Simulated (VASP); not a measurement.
# NaCl in VASP: further runs

Runs on NaCl. Level: PBE. Tasks: single point.

Everything below comes from runs of VASP 6.6.1. Logs are shortened: lines on timing, memory, paths and dates and some standing lists are left out, and cuts for length are marked.

## Step 1: The cell of the first run

The cell holds a slab with vacuum, 24 atoms: a = 7.957 Å, b = 5.627 Å, c = 22.947 Å, α = 90.00°, β = 90.00°, γ = 90.00°.

## Step 2: Single point, PBE

File INCAR:

```
SYSTEM = NaCl
  PREC = Accurate
  ENCUT = 520
  EDIFF = 1E-6
  ISMEAR = -1
  SIGMA = 0.05
  LREAL = Auto
  LASPH = .True.
  NELM = 100
  ALGO = Normal
  ISIF = 2
  LWAVE = .False.
  LCHARG = .False.
  GGA = PE
  NBANDS = 102
```

File KPOINTS:

```
Automatic mesh
0
Gamma
  1 2 1
  0 0 0
```

File POSCAR:

```
NaCl
1.0
    7.9573550000      0.0000000000      0.0000000000
    0.0000000000      5.6267000000      0.0000000000
    0.0000000000      0.0000000000     22.9466940000
Na Cl
12 12
Direct
    0.0000000000      0.0000000000      0.0435792624
    0.7746166911      0.5296710328      0.1244580156
    0.2695996346      0.5119163986      0.1277831133
    0.5000028276      0.0000000000      0.0435792624
    0.4725565216      0.0086018448      0.1970131296
    0.3729882605      0.6341016937      0.3018996985
    0.7647767380      0.4761938614      0.3138796377
    0.0436828569      0.0464748432      0.2309526592
    0.0129439996      0.0202783159      0.4210410441
    0.7485276200      0.5758615174      0.5017541961
    0.3032540335      0.6103044413      0.4776548639
    0.5506226629      0.0478610909      0.4198861936
    0.2110625955     -0.0073577763      0.1281491791
    0.5000028276      0.4999911138      0.0435792624
    0.0000000000      0.4999911138      0.0435792624
    0.7489297637      0.0532105852      0.1347165740
    0.7837277588     -0.0572626939      0.3007056267
    0.0091739026      0.5352515684      0.2079907459
    0.5050170565      0.5289601365      0.2065046930
    0.2963547561      0.1321733876      0.3075911502
    0.2770895605      0.1092647555      0.4811412049
    0.5520678668      0.5099081167      0.4077319373
    0.0119637744      0.5604172961      0.4187879962
    0.8025405427      0.0408409903      0.5113459917
```

Potentials or basis: VASP PAW PBE potentials, release 64 (Na_pv, Cl).

Run with:

```console
> cat potpaw_PBE.64/Na_pv/POTCAR potpaw_PBE.64/Cl/POTCAR > POTCAR
> mpirun -np 1 vasp_std > vasp.out
```

OUTCAR:

```text
SYSTEM = NaCl
   PREC = Accurate
   ENCUT = 520
   EDIFF = 1E-6
   ISMEAR = -1
   LREAL = Auto
   LASPH = .True.
   NELM = 100
   ISIF = 2
   GGA = PE

 ion  position               nearest neighbor table
   1  0.000  0.000  0.044-  13 2.57
   2  0.775  0.530  0.124-  15 2.59  18 2.68  16 2.70
   3  0.270  0.512  0.128-  19 2.60  14 2.66
   4  0.500  0.000  0.044-
   5  0.473  0.009  0.197-  13 2.61  16 2.63  19 2.72
   6  0.373  0.634  0.302-  19 2.50
   7  0.765  0.476  0.314-  17 2.65
   8  0.044  0.046  0.231-  17 2.68  20 2.71  13 2.73
   9  0.013  0.020  0.421-  21 2.56  23 2.59  24 2.67
  10  0.749  0.576  0.502-  24 2.66  22 2.69
  11  0.303  0.610  0.478-  22 2.61  23 2.70
  12  0.551  0.048  0.420-  21 2.61  22 2.61
  13  0.211  0.993  0.128-   1 2.57   5 2.61   8 2.73
  14  0.500  0.500  0.044-   3 2.66
  15  0.000  0.500  0.044-   2 2.59
  16  0.749  0.053  0.135-   5 2.63   2 2.70
  17  0.784  0.943  0.301-   7 2.65   8 2.68
  18  0.009  0.535  0.208-   2 2.68
  19  0.505  0.529  0.207-   6 2.50   3 2.60   5 2.72
  20  0.296  0.132  0.308-   8 2.71
  21  0.277  0.109  0.481-   9 2.56  12 2.61
  22  0.552  0.510  0.408-  11 2.61  12 2.61  10 2.69
  23  0.012  0.560  0.419-   9 2.59  11 2.70
  24  0.803  0.041  0.511-  10 2.66   9 2.67

  LATTYP: Found a simple orthorhombic cell.
 ALAT       =     5.6267000000
 B/A-ratio  =     1.4142134821
 C/A-ratio  =     4.0781797501

  Lattice vectors:

 A1 = (   0.0000000000,  -5.6267000000,   0.0000000000)
 A2 = (   7.9573550000,   0.0000000000,   0.0000000000)
 A3 = (   0.0000000000,   0.0000000000,  22.9466940000)

Analysis of symmetry for initial positions (statically):
=====================================================================
 Subroutine PRICEL returns:
 Original cell was already a primitive cell.

 Routine SETGRP: Setting up the symmetry group for a
 simple orthorhombic supercell.

 Subroutine GETGRP returns: Found  1 space group operations
 (whereof  1 operations were pure point group operations)
 out of a pool of  8 trial point group operations.

The static configuration has the point symmetry C_1 .

Analysis of symmetry for dynamics (positions and initial velocities):
=====================================================================
 Subroutine PRICEL returns:
 Original cell was already a primitive cell.

 Routine SETGRP: Setting up the symmetry group for a
 simple orthorhombic supercell.

 Subroutine GETGRP returns: Found  1 space group operations
 (whereof  1 operations were pure point group operations)
 out of a pool of  8 trial point group operations.

The dynamic configuration has the point symmetry C_1 .

 Subroutine INISYM returns: Found  1 space group operations
 (whereof  1 operations are pure point group operations),
 and found     1 'primitive' translations

----------------------------------------------------------------------------------------

                                     Primitive cell

  volume of cell :    1027.4072

  direct lattice vectors                    reciprocal lattice vectors
     7.957355000  0.000000000  0.000000000     0.125669899  0.000000000  0.000000000
     0.000000000  5.626700000  0.000000000     0.000000000  0.177724066  0.000000000
     0.000000000  0.000000000 22.946694000     0.000000000  0.000000000  0.043579262

  length of vectors
     7.957355000  5.626700000 22.946694000     0.125669899  0.177724066  0.043579262

  position of ions in fractional coordinates (direct lattice)
     0.000000000  0.000000000  0.043579262
     0.774616691  0.529671033  0.124458016
     0.269599635  0.511916399  0.127783113
     0.500002828  0.000000000  0.043579262
     0.472556522  0.008601845  0.197013130
     0.372988261  0.634101694  0.301899699
[... 16 lines left out ...]
     0.011963774  0.560417296  0.418787996
     0.802540543  0.040840990  0.511345992

  ion indices of the primitive-cell ions
   primitive index   ion index
                 1           1
                 2           2
                 3           3
                 4           4
                 5           5
                 6           6
[... 16 lines left out ...]
                23          23
                24          24

----------------------------------------------------------------------------------------

 KPOINTS: Automatic mesh

Automatic generation of k-mesh.
 Grid dimensions read from file:
 generate k-points for:    1    2    1

 Generating k-lattice:

  Cartesian coordinates                     Fractional coordinates (reciprocal lattice)
     0.125669899  0.000000000  0.000000000     1.000000000  0.000000000  0.000000000
     0.000000000  0.088862033  0.000000000     0.000000000  0.500000000  0.000000000
     0.000000000  0.000000000  0.043579262     0.000000000  0.000000000  1.000000000

  Length of vectors
     0.125669899  0.088862033  0.043579262

  Shift w.r.t. Gamma in fractional coordinates (k-lattice)
     0.000000000  0.000000000  0.000000000

 Subroutine IBZKPT returns following result:
 ===========================================

 Found      2 irreducible k-points:

 Following reciprocal coordinates:
            Coordinates               Weight
  0.000000  0.000000  0.000000      1.000000
  0.000000  0.500000  0.000000      1.000000
   k-points           NKPTS =      2   k-points in BZ     NKDIM =      2   number of bands    NBANDS=    102
   number of dos      NEDOS =    301   number of ions     NIONS =     24
   total plane-waves  NPLWV = 453600
   dimension x,y,z NGX =    60 NGY =   42 NGZ =  180
   dimension x,y,z NGXF=   120 NGYF=   84 NGZF=  360
   ions per type =              12  12
   NGX,Y,Z   is equivalent  to a cutoff of  12.54, 12.41, 13.04 a.u.
   NGXF,Y,Z  is equivalent  to a cutoff of  25.07, 24.82, 26.08 a.u.
 SYSTEM =  NaCl
   PREC   = accura    normal or accurate (medium, high low for compatibility)
   ISTART =      0    job   : 0-new  1-cont  2-samecut
   ICHARG =      2    charge: 1-file 2-atom 10-const
   ISPIN  =      1    spin polarized calculation?
   LNONCOLLINEAR =      F non collinear calculations
   LSORBIT =      F    spin-orbit coupling
   LASPH  =      T    aspherical Exc in radial PAW
   ENCUT  =  520.0 eV  38.22 Ry    6.18 a.u.  14.80 10.46 42.67*2*pi/ulx,y,z
   NELM   =    100;   NELMIN=  2; NELMDL= -5     # of ELM steps
   EDIFF  = 0.1E-05   stopping-criterion for ELM
   LREAL  =      T    real-space projection
   EDIFFG = 0.1E-04   stopping-criterion for IOM
   NSW    =      0    number of steps for IOM
   IBRION =     -1    ionic relax: 0-MD 1-quasi-New 2-CG
   NFREE  =      0    steps in history (QN), initial steepest desc. (CG)
   ISIF   =      2    stress and relaxation
   ISYM   =      2    0-nonsym 1-usesym 2-fastsym
   POTIM  = 0.5000    time-step for ionic-motion
   TEBEG  =    0.0;   TEEND  =   0.0 temperature during run
   PSTRESS=    0.0 pullay stress
   NELECT =     168.0000    total number of electrons
   NUPDOWN=      -1.0000    fix difference up-down
   EMIN   =  10.00;   EMAX   =-10.00  energy-range for DOS
   EFERMI =   0.00;   METHOD = LEGACY
   ISMEAR =    -1;   SIGMA  =   0.05  broadening in eV -4-tet -1-fermi 0-gaus
   EFERMI_NEDOS =   21; number of points for ismear=-14 and -15
   IALGO  =     38    algorithm
   IMIX   =      4    mixing-type and parameters
     AMIX     =   0.40;   BMIX     =  1.00
     AMIX_MAG =   1.60;   BMIX_MAG =  1.00
  volume/ion in A,a.u.               =      42.81       288.89
  Fermi-wavevector in a.u.,A,eV,Ry     =   0.895221  1.691723 10.903996  0.801421
  Thomas-Fermi vector in A             =   2.017526
   LORBIT       =      0    0 simple, 1 ext, 2 COOP (PROOUT), +10 PAW based schemes
   GGA     = PE    functional components
   LHFCALC =     F    Hartree Fock is set to
   AEXX    =    0.0000 exact exchange contribution
   IVDW    =     0    specifies the selected vdW correction
   LEPSILON=     F    determine dielectric tensor
   LRPA    =     F    only Hartree local field effects (RPA)
 non-spin polarized calculation
  energy-cutoff  :      520.00
  volume of cell :     1027.41
 maximum number of plane-waves:     27632
 NGX is ok and might be reduce to    60
   NGX = 29   NGY = 21   NGZ = 85

 number of electron     167.9999967 magnetization

 Free energy of the ion-electron system (eV)
  ---------------------------------------------------
  ext. energy  EPLUGINS =         0.00000000
  ---------------------------------------------------
  free energy    TOTEN  =       -76.76714841 eV

  energy without entropy =      -76.76714841  energy(sigma->0) =      -76.76714841

 E-fermi :  -1.4149     XC(G=0):  -4.8179

 val. band max:       -2.6484613457   @ k =   0.0000   0.0000   0.0000
 cond. band min:       0.8729136598   @ k =   0.0000   0.0000   0.0000
 fundamental gap:      3.5213750055
 Fermi energy:        -1.4148836530

 k-point     1 :       0.0000    0.0000    0.0000
  band No.  band energies     occupation
      1     -25.4770      2.00000
      2     -25.4626      2.00000
      3     -25.4108      2.00000
      4     -25.3589      2.00000
      5     -25.3331      2.00000
      6     -25.2826      2.00000
[... 88 lines left out ...]
     95       3.9797      0.00000
     96       4.0755      0.00000

 k-point     2 :       0.0000    0.5000    0.0000
  band No.  band energies     occupation
      1     -25.4770      2.00000
      2     -25.4626      2.00000
      3     -25.4121      2.00000
      4     -25.3590      2.00000
      5     -25.3333      2.00000
      6     -25.2843      2.00000
[... 88 lines left out ...]
     95       4.0527      0.00000
     96       4.1837      0.00000
 [bands above 96 left out]

------------------------ aborting loop because EDIFF is reached ----------------------------------------

  FORCE on cell =-STRESS in cart. coord.  units (eV):
  Direction    XX          YY          ZZ          XY          YZ          ZX
  --------------------------------------------------------------------------------------
  -------------------------------------------------------------------------------------
  Total       11.2762201     -3.6540511      2.2235594     -0.6081970     -2.5395021     -1.3376689
  in kB       17.5845601     -5.6982641      3.4675019     -0.9484452     -3.9601947     -2.0860111
  external PRESSURE =       5.1179326 kB  Pullay stress =       0.0000000 kB

 VOLUME and BASIS-vectors are now :
 -----------------------------------------------------------------------------
  energy-cutoff  :      520.00
  volume of cell :     1027.41
      direct lattice vectors                 reciprocal lattice vectors
     7.957355000  0.000000000  0.000000000     0.125669899  0.000000000  0.000000000
     0.000000000  5.626700000  0.000000000     0.000000000  0.177724066  0.000000000
     0.000000000  0.000000000 22.946694000     0.000000000  0.000000000  0.043579262

 POSITION                                       TOTAL-FORCE (eV/Angst)
 -----------------------------------------------------------------------------------
      0.00000      0.00000      1.00000        -0.291324      0.060615      0.144288
      6.16390      2.98030      2.85590        -0.235967      0.100123      0.158986
      2.14530      2.88040      2.93220        -0.564806     -0.145987     -0.228037
      3.97870      0.00000      1.00000         0.034641      0.051327      0.329759
      3.76030      0.04840      4.52080         0.367157      0.299358      0.377109
      2.96800      3.56790      6.92760        -0.617016     -0.061647      0.398242
[... 16 lines left out ...]
      0.09520      3.15330      9.60980        -0.064535     -0.272295     -0.013055
      6.38610      0.22980     11.73370        -0.535164      0.116602      0.023477
 -----------------------------------------------------------------------------------
    total drift:                                0.000364      0.003481      0.002378

  FREE ENERGIE OF THE ION-ELECTRON SYSTEM (eV)
  ---------------------------------------------------
  free  energy   TOTEN  =       -76.7671484090 eV

  energy  without entropy=      -76.7671484089  energy(sigma->0) =      -76.76714841
```

Run time: 7.4 min. Hardware: 1 thread of Intel Xeon Platinum 8375C at 2.90GHz (Ice Lake), shared host; peak memory 0.9 GiB.

Results:

* Free energy: -76.7671 eV
* Largest force: 0.913 eV/Å
* Band gap on the k mesh: 3.52 eV, direct

Forces in eV/Å, atoms in the order of the input:
```
Na  -0.291  0.061  0.144
Na  -0.236  0.100  0.159
Na  -0.565 -0.146 -0.228
Na   0.035  0.051  0.330
Na   0.367  0.299  0.377
Na  -0.617 -0.062  0.398
Na   0.499 -0.144 -0.388
Na  -0.336 -0.020 -0.227
Na  -0.090  0.403 -0.438
Na   0.555 -0.285 -0.099
Na  -0.570 -0.149  0.026
Na   0.148 -0.155 -0.288
Cl   0.685  0.219 -0.206
Cl   0.082  0.109 -0.279
Cl   0.216  0.074 -0.532
Cl  -0.090 -0.403 -0.529
Cl  -0.340  0.553  0.643
Cl   0.158 -0.119  0.588
Cl   0.398 -0.070  0.062
Cl   0.146 -0.453  0.132
Cl   0.430 -0.320  0.446
Cl   0.016  0.611 -0.103
Cl  -0.065 -0.272 -0.013
Cl  -0.535  0.117  0.023
```

Caveat: the k points lie up to 0.79 Å⁻¹ apart.

## Step 3: Single point, PBE

File INCAR:

```
SYSTEM = NaCl
PREC = Accurate ; ENCUT = 520
EDIFF = 1E-6 ; ISMEAR = -1
SIGMA = 0.05 ; LREAL = Auto
LASPH = .True. ; NELM = 100
ALGO = Normal ; ISIF = 2
LWAVE = .False. ; LCHARG = .False.
GGA = PE ; NBANDS = 102
```

KPOINTS is that of step 2.

File POSCAR:

```
NaCl
1.0
    7.9573550000      0.0000000000      0.0000000000
    0.0000000000      5.6267000000      0.0000000000
    0.0000000000      0.0000000000     22.9466940000
Na Cl
12 12
Direct
    0.0000000000      0.0000000000      0.0435792624
    0.7596996741      0.5107967370      0.1202656906
    0.2161145255      0.4523432918      0.1292473766
    0.5000028276      0.0000000000      0.0435792624
    0.4994373130      0.0265875202      0.2011270120
    0.3160849302      0.5451330265      0.3253235521
    0.8081454202      0.4964188601      0.3122454154
    0.0438587948     -0.0280448576      0.2392850142
   -0.0038077979      0.1842109940      0.4140552883
    0.7832125122      0.6793146960      0.5131240256
    0.2605514018      0.6136989710      0.4680979317
    0.5754047670      0.0543835641      0.3883435235
    0.2721884345      0.0009419375      0.1249591771
    0.5000028276      0.4999911138      0.0435792624
    0.0000000000      0.4999911138      0.0435792624
    0.7363753408      0.0005331722      0.1227845719
    0.7939572886      0.0556631774      0.3021698899
   -0.0061829590      0.5521175822      0.2112199692
    0.4296528181      0.5134270532      0.2166935246
    0.2683932035      0.0579380454      0.3278424334
    0.2788866401      0.1543888958      0.4720636445
    0.5362585935      0.6260507935      0.4143995645
   -0.0248952070      0.6545577337      0.4040451317
    0.7745412892      0.1197504754      0.5148454065
```

Potentials or basis: VASP PAW PBE potentials, release 64 (Na_pv, Cl).

Run with:

```console
> cat potpaw_PBE.64/Na_pv/POTCAR potpaw_PBE.64/Cl/POTCAR > POTCAR
> mpirun -np 1 vasp_std > vasp.out
```

Wall time 7 min (1 thread of Intel Xeon Platinum 8375C at 2.90GHz (Ice Lake), shared host); peak memory 0.87 GiB.

It converged, with:

```
Free energy            : -76.4266 eV
Largest force          : 0.970 eV/Å
Band gap on the k mesh : 3.81 eV, direct
```

Forces on the atoms (eV/Å):
```
Na   0.037 -0.035  0.284
Na  -0.301 -0.052  0.143
Na   0.362  0.511 -0.254
Na   0.007 -0.014 -0.121
Na   0.180 -0.033  0.581
Na  -0.187  0.079 -0.162
Na  -0.179  0.825 -0.361
Na   0.512  0.582 -0.427
Na   0.101 -0.577  0.168
Na  -0.155 -0.644 -0.308
Na  -0.169  0.402  0.320
Na  -0.461  0.507  0.457
Cl  -0.897 -0.316 -0.194
Cl  -0.084 -0.019 -0.190
Cl   0.055 -0.026 -0.472
Cl   0.524  0.135 -0.016
Cl  -0.621 -0.252  0.276
Cl  -0.463 -0.648  0.292
Cl   0.776  0.078  0.347
Cl   0.068 -0.033 -0.422
Cl   0.010 -0.274  0.361
Cl   0.458 -0.702 -0.291
Cl   0.315 -0.140  0.199
Cl   0.111  0.649 -0.209
```

Levels at points of the mesh, in eV from the valence-band top:
| k point | band 82 | band 83 | band 84 | band 85 | band 86 | band 87 |
| --- | --- | --- | --- | --- | --- | --- |
| (0.00, 0.00, 0.00) | -0.22 | -0.16 | 0.00 | 3.81 | 4.24 | 4.77 |
| (0.00, 0.50, 0.00) | -0.23 | -0.15 | -0.03 | 5.08 | 5.19 | 5.56 |

Caveat: the k points lie up to 0.79 Å⁻¹ apart.

(Continued in part 2 of 2.)
